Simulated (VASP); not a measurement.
# Gap, carriers and strain in CSO (Cm), part 4 of 11

Wanted: where the band edges of CSO lie, how heavy the carriers are and how strain moves the gap. The start is a computed cell from the Materials Project.

VASP 6.6.1, plane waves and PAW; the level of theory is named at each step.

So far, least gap on mesh and path (eV): step 3 (bands on a dense mesh, PBEsol) 4.90; step 5 (bands with spin-orbit coupling, PBEsol, spin-orbit coupling) 4.91.

## 7. Dielectric tensor, Born charges and zone-centre modes

This step: PBEsol; plane waves and PAW (C, S, O) (VASP 6.6.1).

Perturbation theory gives the screening, the Born charges and the zone-centre modes; it wants a tight threshold.

INCAR reads:

```
SYSTEM = CSO
PREC = Accurate
ENCUT = 520
EDIFF = 1E-08
NELM = 100
ISMEAR = 0
SIGMA = 0.02
LREAL = .FALSE.
ALGO = Normal
GGA = PS
NBANDS = 14
LORBIT = 11
LWAVE = .FALSE.
LCHARG = .FALSE.
KPAR = 4
IBRION = 8
LEPSILON = .TRUE.
```

POSCAR reads:

```
CSO
1.0
    2.6007160000     -3.6278610000      0.0000000000
    2.6007160000      3.6278610000      0.0000000000
   -0.9309900000      0.0000000000      4.1416230000
C S O
1 1 1
Direct
    0.5803402995      0.5803402995      0.2484106748
    0.3135718326      0.3135718326      0.9962053842
    0.7818988679      0.7818988679      0.4386629410
```

KPOINTS reads:

```
Automatic mesh
0
Gamma
10 10 10
0 0 0
```

The projector-augmented-wave data sets are C, S and O (PBE family, release 64).

Started as:

```console
$ mpirun -np 4 vasp_std
```

The log of the run:

```text
[... set-up lines as in an earlier step ...]
 entering main loop
       N       E                     dE             d eps       ncg     rms          rms(c)
DAV:   1     0.861661348233E+02    0.86166E+02   -0.70136E+03  7896   0.946E+02
DAV:   2    -0.142801264837E+02   -0.10045E+03   -0.94654E+02 11236   0.204E+02
DAV:   3    -0.216982135414E+02   -0.74181E+01   -0.73716E+01  9486   0.615E+01
DAV:   4    -0.217816378183E+02   -0.83424E-01   -0.83395E-01  9684   0.781E+00
DAV:   5    -0.217831486638E+02   -0.15108E-02   -0.15108E-02  9738   0.995E-01    0.162E+01
DAV:   6    -0.207471061278E+02    0.10360E+01   -0.24553E+00  8364   0.167E+01    0.812E+00
DAV:   7    -0.205967237133E+02    0.15038E+00   -0.33389E-01  9552   0.701E+00    0.526E+00
DAV:   8    -0.205758618933E+02    0.20862E-01   -0.20301E-01  9216   0.294E+00    0.833E-01
DAV:   9    -0.205710119331E+02    0.48500E-02   -0.11516E-02  9954   0.111E+00    0.449E-01
DAV:  10    -0.205711694830E+02   -0.15755E-03   -0.50448E-03  9300   0.472E-01    0.154E-01
DAV:  11    -0.205711336852E+02    0.35798E-04   -0.19906E-04  9528   0.128E-01    0.322E-02
DAV:  12    -0.205711942921E+02   -0.60607E-04   -0.40496E-05  9060   0.524E-02    0.102E-02
DAV:  13    -0.205712052362E+02   -0.10944E-04   -0.96718E-06  9702   0.219E-02    0.406E-03
DAV:  14    -0.205712055585E+02   -0.32236E-06   -0.25190E-07  9672   0.497E-03    0.208E-03
DAV:  15    -0.205712056755E+02   -0.11702E-06   -0.21303E-07  9456   0.393E-03    0.118E-03
DAV:  16    -0.205712056843E+02   -0.87250E-08   -0.11771E-08  7660   0.984E-04
   1 F= -.20571206E+02 E0= -.20571206E+02  d E =-.426608E-21
 Linear response reoptimize wavefunctions to high precision
DAV:   1    -0.205712056757E+02    0.85696E-08   -0.82052E-09  8940   0.744E-04
DAV:   2    -0.205712056757E+02   -0.28876E-10   -0.25719E-10  8118   0.132E-04
 Linear response G [H, r] |phi>, progress :
  Direction:   1
       N       E                     dE             d eps       ncg     rms
RMM:   1    -0.615333107470E+02   -0.61533E+02    0.15284E+01 20895   0.747E+01
RMM:   2    -0.573774831018E+02    0.41558E+01   -0.68127E+00 14071   0.184E+01
RMM:   3    -0.574402470054E+02   -0.62764E-01   -0.10853E-01 13982   0.245E+00
RMM:   4    -0.574416459437E+02   -0.13989E-02   -0.31152E-03 14686   0.394E-01
RMM:   5    -0.574416859112E+02   -0.39967E-04   -0.11134E-04 14925   0.690E-02
RMM:   6    -0.574416869263E+02   -0.10152E-05   -0.33704E-06 15137   0.131E-02
RMM:   7    -0.574416870546E+02   -0.12821E-06   -0.67148E-08 15281   0.255E-03
RMM:   8    -0.574416870556E+02   -0.99782E-09   -0.14492E-06 14647   0.537E-04
RMM:   9    -0.574416870531E+02    0.24919E-08   -0.12895E-06 11874   0.144E-04
RMM:  10    -0.574416870429E+02    0.10155E-07   -0.18490E-07  9491   0.815E-05
RMM:  11    -0.574416870383E+02    0.46382E-08   -0.11251E-06  9043   0.762E-05
RMM:  12    -0.574416870333E+02    0.49652E-08   -0.15096E-06  8441   0.763E-05
RMM:  13    -0.574416870392E+02   -0.59200E-08   -0.17798E-06  7567   0.764E-05
 Linear response G [H, r] |phi>, progress :
  Direction:   2
       N       E                     dE             d eps       ncg     rms
RMM:   1    -0.549903946030E+02   -0.54990E+02    0.98916E+01 16475   0.722E+01
RMM:   2    -0.574638977775E+02   -0.24735E+01   -0.47830E+00 13556   0.156E+01
RMM:   3    -0.575431599583E+02   -0.79262E-01   -0.14875E-01 13923   0.274E+00
RMM:   4    -0.575446962549E+02   -0.15363E-02   -0.26348E-03 14206   0.376E-01
RMM:   5    -0.575447447910E+02   -0.48536E-04   -0.38704E-05 14188   0.660E-02
RMM:   6    -0.575447502314E+02   -0.54404E-05    0.12265E-05 14602   0.120E-02
RMM:   7    -0.575447514919E+02   -0.12605E-05    0.36080E-06 14595   0.237E-03
RMM:   8    -0.575447517766E+02   -0.28467E-06    0.10146E-06 14116   0.492E-04
RMM:   9    -0.575447518544E+02   -0.77761E-07    0.13524E-09 10974   0.141E-04
RMM:  10    -0.575447518641E+02   -0.97302E-08    0.28157E-07  8879   0.848E-05
RMM:  11    -0.575447518658E+02   -0.16789E-08   -0.35240E-07  8407   0.830E-05
RMM:  12    -0.575447518687E+02   -0.28936E-08   -0.62674E-07  7574   0.830E-05
RMM:  13    -0.575447518674E+02    0.12255E-08    0.16884E-06  6044   0.831E-05
 Linear response G [H, r] |phi>, progress :
  Direction:   3
       N       E                     dE             d eps       ncg     rms
RMM:   1    -0.605986742293E+02   -0.60599E+02    0.27665E+01 20629   0.746E+01
RMM:   2    -0.573974126743E+02    0.32013E+01   -0.62236E+00 14020   0.177E+01
RMM:   3    -0.574572454452E+02   -0.59833E-01   -0.10026E-01 13981   0.236E+00
RMM:   4    -0.574585780961E+02   -0.13327E-02   -0.27848E-03 14537   0.378E-01
RMM:   5    -0.574586142648E+02   -0.36169E-04   -0.99846E-05 14698   0.656E-02
RMM:   6    -0.574586152445E+02   -0.97973E-06   -0.39982E-06 14956   0.124E-02
RMM:   7    -0.574586152606E+02   -0.16112E-07   -0.29921E-07 15223   0.239E-03
RMM:   8    -0.574586152532E+02    0.74063E-08   -0.77212E-08 14464   0.498E-04
 Linear response to external field (no local field effect), progress :
  Direction:   1
       N       E                     dE             d eps       ncg     rms          rms(c)
RMM:   1    -0.536314950918E+00   -0.53631E+00   -0.25784E+00 17513   0.389E+00
RMM:   2    -0.543634509581E+00   -0.73196E-02   -0.20097E-02 13945   0.827E-01
RMM:   3    -0.543903124316E+00   -0.26861E-03   -0.67509E-04 14200   0.111E-01
RMM:   4    -0.543913604673E+00   -0.10480E-04   -0.24804E-05 14089   0.210E-02
RMM:   5    -0.543913973390E+00   -0.36872E-06   -0.93123E-07 14275   0.400E-03
RMM:   6    -0.543913993864E+00   -0.20474E-07   -0.26395E-08 13699   0.823E-04
RMM:   7    -0.543913996069E+00   -0.22056E-08    0.25120E-09 10576   0.171E-04
 change of polarisation eV/A/(eV/A) component  1 :     1.088     0.034     0.559
 dielectric tensor                  component  1 :     3.519     0.079     1.295
 Linear response to external field (no local field effect), progress :
  Direction:   2
       N       E                     dE             d eps       ncg     rms          rms(c)
RMM:   1    -0.228352257238E+00   -0.22835E+00   -0.53062E-01 16728   0.256E+00
RMM:   2    -0.234013733594E+00   -0.56615E-02   -0.65220E-03 13837   0.556E-01
RMM:   3    -0.234071400156E+00   -0.57667E-04   -0.13308E-04 13925   0.702E-02
RMM:   4    -0.234072993521E+00   -0.15934E-05   -0.37481E-06 13937   0.115E-02
RMM:   5    -0.234073046373E+00   -0.52851E-07   -0.15231E-07 14223   0.210E-03
RMM:   6    -0.234073049151E+00   -0.27780E-08   -0.19057E-09 12607   0.380E-04
 change of polarisation eV/A/(eV/A) component  2 :     0.034     0.468     0.018
 dielectric tensor                  component  2 :     0.079     2.084     0.042
[...]
RMM:   2    -0.108985550536E+00    0.32582E-02   -0.32614E-03 22398   0.334E-01    0.128E-01
RMM:   3    -0.108865767470E+00    0.11978E-03   -0.13300E-04 23711   0.718E-02    0.841E-02
RMM:   4    -0.108833829936E+00    0.31938E-04   -0.97615E-05 23898   0.582E-02    0.138E-02
RMM:   5    -0.108829069102E+00    0.47608E-05   -0.23323E-06 24804   0.107E-02    0.621E-03
RMM:   6    -0.108833409630E+00   -0.43405E-05   -0.19524E-07 24284   0.318E-03    0.865E-04
RMM:   7    -0.108835720405E+00   -0.23108E-05   -0.53753E-08 23575   0.150E-03    0.303E-04
RMM:   8    -0.108835276941E+00    0.44346E-06   -0.14247E-08 24017   0.816E-04    0.353E-04
RMM:   9    -0.108834391389E+00    0.88555E-06   -0.99747E-10 25480   0.238E-04    0.826E-05
RMM:  10    -0.108834369085E+00    0.22304E-07   -0.57393E-11 25886   0.741E-05    0.202E-05
RMM:  11    -0.108834567402E+00   -0.19832E-06   -0.58150E-11 24886   0.430E-05    0.595E-06
RMM:  12    -0.108834519331E+00    0.48070E-07   -0.20355E-11 25607   0.148E-05    0.415E-06
RMM:  13    -0.108834538098E+00   -0.18767E-07   -0.35938E-09 25033   0.594E-06    0.203E-06
RMM:  14    -0.108834543498E+00   -0.53998E-08    0.23478E-09 19488   0.227E-06    0.412E-07
 first order change of Fermi-energy   0.35341E-03
 force on displaced ion       2 direction 2 :   0.002  -1.790   0.002
 Born effective charge ion    2 direction 2 :  -0.000   0.044  -0.000
 Linear response progress:
  Degree of freedom:   6/  9
       N       E                     dE             d eps       ncg     rms          rms(c)
RMM:   1    -0.115386110444E+00   -0.11539E+00   -0.20764E-02 19516   0.194E+00
RMM:   2    -0.112206074880E+00    0.31800E-02   -0.43363E-03 12566   0.446E-01    0.479E-01
RMM:   3    -0.111414487553E+00    0.79159E-03   -0.18648E-03 13216   0.241E-01    0.189E-01
RMM:   4    -0.111399139283E+00    0.15348E-04   -0.19292E-04 13440   0.871E-02    0.122E-01
RMM:   5    -0.111447029804E+00   -0.47891E-04   -0.72761E-05 13630   0.541E-02    0.367E-02
RMM:   6    -0.111460981304E+00   -0.13952E-04   -0.79889E-06 13807   0.205E-02    0.996E-03
RMM:   7    -0.111432640995E+00    0.28340E-04   -0.20927E-06 13396   0.813E-03    0.225E-03
RMM:   8    -0.111435313480E+00   -0.26725E-05   -0.86673E-08 13837   0.213E-03    0.717E-04
RMM:   9    -0.111437888558E+00   -0.25751E-05   -0.20477E-08 13509   0.998E-04    0.211E-04
RMM:  10    -0.111437228561E+00    0.66000E-06   -0.65451E-09 13558   0.470E-04    0.430E-05
RMM:  11    -0.111437259203E+00   -0.30642E-07   -0.84615E-10 14980   0.791E-05    0.182E-05
RMM:  12    -0.111437383935E+00   -0.12473E-06   -0.14141E-09 13934   0.409E-05    0.655E-06
RMM:  13    -0.111437346042E+00    0.37893E-07    0.37137E-09 14929   0.134E-05    0.381E-06
RMM:  14    -0.111437359309E+00   -0.13267E-07   -0.86171E-09 13601   0.672E-06    0.128E-06
RMM:  15    -0.111437358349E+00    0.95995E-09   -0.49312E-09 12541   0.253E-06    0.211E-07
 first order change of Fermi-energy   0.12960E+01
 force on displaced ion       2 direction 3 : -22.578   0.000 -22.257
 Born effective charge ion    2 direction 3 :  -0.533   0.000  -0.407
 Linear response progress:
  Degree of freedom:   7/  9
       N       E                     dE             d eps       ncg     rms          rms(c)
RMM:   1    -0.368310492484E+00   -0.36831E+00    0.50094E-01 16295   0.449E+00
RMM:   2    -0.362767860891E+00    0.55426E-02   -0.10170E-02 12940   0.741E-01    0.328E-01
RMM:   3    -0.362906616459E+00   -0.13876E-03   -0.23639E-03 12924   0.335E-01    0.172E-01
RMM:   4    -0.363992169252E+00   -0.10856E-02   -0.65765E-04 13029   0.171E-01    0.732E-02
RMM:   5    -0.364293201352E+00   -0.30103E-03   -0.95667E-05 13504   0.713E-02    0.291E-02
RMM:   6    -0.364316252258E+00   -0.23051E-04   -0.67144E-06 12781   0.167E-02    0.524E-03
RMM:   7    -0.364325549290E+00   -0.92970E-05   -0.40352E-07 13928   0.378E-03    0.283E-03
RMM:   8    -0.364323145749E+00    0.24035E-05   -0.10011E-07 13162   0.185E-03    0.509E-04
RMM:   9    -0.364324321688E+00   -0.11759E-05   -0.18369E-08 13732   0.649E-04    0.156E-04
RMM:  10    -0.364325687873E+00   -0.13662E-05   -0.30307E-09 13436   0.314E-04    0.594E-05
RMM:  11    -0.364326008053E+00   -0.32018E-06   -0.49329E-10 14398   0.105E-04    0.295E-05
RMM:  12    -0.364325956418E+00    0.51635E-07   -0.16004E-10 14535   0.364E-05    0.669E-06
RMM:  13    -0.364325974571E+00   -0.18153E-07    0.47076E-10 14615   0.967E-06    0.357E-06
RMM:  14    -0.364325961867E+00    0.12704E-07   -0.46136E-10 13551   0.502E-06    0.811E-07
RMM:  15    -0.364325960919E+00    0.94812E-09    0.22018E-09 10896   0.221E-06    0.156E-07
 first order change of Fermi-energy   0.39969E+01
 force on displaced ion       3 direction 1 : -53.200   0.000 -45.585
 Born effective charge ion    3 direction 1 :  -1.345   0.000  -1.043
 Linear response progress:
  Degree of freedom:   8/  9
       N       E                     dE             d eps       ncg     rms          rms(c)
RMM:   1    -0.368060232033E+00   -0.36806E+00    0.26278E-01 28087   0.415E+00
RMM:   2    -0.362504056809E+00    0.55562E-02   -0.43526E-03 21810   0.533E-01    0.178E-01
RMM:   3    -0.363464414785E+00   -0.96036E-03   -0.43884E-04 19897   0.141E-01    0.916E-02
RMM:   4    -0.364653211245E+00   -0.11888E-02   -0.28300E-04 20057   0.115E-01    0.163E-02
RMM:   5    -0.364617347831E+00    0.35863E-04   -0.98291E-06 22692   0.235E-02    0.243E-03
RMM:   6    -0.364615439553E+00    0.19083E-05   -0.19893E-07 25577   0.365E-03    0.119E-03
RMM:   7    -0.364611343190E+00    0.40964E-05   -0.32313E-08 23234   0.133E-03    0.193E-04
RMM:   8    -0.364615738707E+00   -0.43955E-05   -0.52676E-09 22946   0.486E-04    0.111E-04
RMM:   9    -0.364613898869E+00    0.18398E-05   -0.11772E-09 22613   0.237E-04    0.350E-05
RMM:  10    -0.364614155936E+00   -0.25707E-06   -0.37979E-10 25250   0.873E-05    0.848E-06
RMM:  11    -0.364614254415E+00   -0.98479E-07   -0.34774E-10 26306   0.181E-05    0.423E-06
RMM:  12    -0.364614218890E+00    0.35525E-07   -0.22334E-10 25767   0.826E-06    0.217E-06
RMM:  13    -0.364614184238E+00    0.34652E-07   -0.18884E-10 22068   0.691E-06    0.474E-07
RMM:  14    -0.364614186671E+00   -0.24337E-08    0.71229E-10 19068   0.338E-06    0.179E-07
 first order change of Fermi-energy  -0.81229E-04
 force on displaced ion       3 direction 2 :  -0.001  -2.791  -0.001
 Born effective charge ion    3 direction 2 :   0.000  -0.162   0.000
 Linear response progress:
  Degree of freedom:   9/  9
       N       E                     dE             d eps       ncg     rms          rms(c)
RMM:   1    -0.367671074145E+00   -0.36767E+00    0.45693E-01 16359   0.444E+00
RMM:   2    -0.362057866326E+00    0.56132E-02   -0.95993E-03 12915   0.724E-01    0.306E-01
RMM:   3    -0.362350192794E+00   -0.29233E-03   -0.20554E-03 12814   0.313E-01    0.160E-01
RMM:   4    -0.363417525575E+00   -0.10673E-02   -0.58432E-04 12940   0.162E-01    0.668E-02
RMM:   5    -0.363692382037E+00   -0.27486E-03   -0.81213E-05 13581   0.654E-02    0.268E-02
RMM:   6    -0.363703467998E+00   -0.11086E-04   -0.49248E-06 12554   0.169E-02    0.469E-03
RMM:   7    -0.363709955635E+00   -0.64876E-05   -0.78197E-08 13754   0.371E-03    0.255E-03
RMM:   8    -0.363707021588E+00    0.29340E-05    0.21472E-08 13129   0.173E-03    0.565E-04
RMM:   9    -0.363707623324E+00   -0.60174E-06    0.45234E-09 13456   0.738E-04    0.143E-04
RMM:  10    -0.363708774809E+00   -0.11515E-05   -0.51278E-09 13581   0.308E-04    0.574E-05
RMM:  11    -0.363709066143E+00   -0.29133E-06    0.72598E-11 14378   0.108E-04    0.259E-05
RMM:  12    -0.363709012829E+00    0.53313E-07    0.10300E-09 14477   0.365E-05    0.592E-06
RMM:  13    -0.363709027412E+00   -0.14582E-07    0.69659E-10 14681   0.994E-06    0.348E-06
RMM:  14    -0.363709015728E+00    0.11683E-07    0.40123E-10 13395   0.558E-06    0.689E-07
RMM:  15    -0.363709014745E+00    0.98352E-09    0.71121E-09 10534   0.268E-06    0.120E-07
 first order change of Fermi-energy   0.34854E+01
 force on displaced ion       3 direction 3 : -45.566   0.000 -44.149
 Born effective charge ion    3 direction 3 :  -1.041   0.000  -1.139
 Born effective charges drift removed
 Linear response finished
```

Run time: 13 min. Hardware: 4 MPI ranks of Intel Xeon 6975P-C (Granite Rapids), shared host; peak memory 5.5 GiB; 47 min of CPU time.

(Continued in part 5 of 11.)

[Lines on the potential files, build, host, timing and source positions are cut from VASP's logs without a mark.]

[Logs are printed without paths, hosts, clocks, repeated set-up lines and the standing remarks that a program may print on its own settings, such as how far it seeks lower states.]

[Hosts, paths, dates, database ids (printed as entryN), source tags and the programs' standing remarks are cut or masked in the printed files.]

[In band tables of VASP the shares of atoms and orbitals are scaled to a sum of 1 inside the atoms' spheres.]

[Gaps and slopes under strain along one axis are those of the sampled path and mesh points; where strain splits equal valleys, another of them can be the edge.]
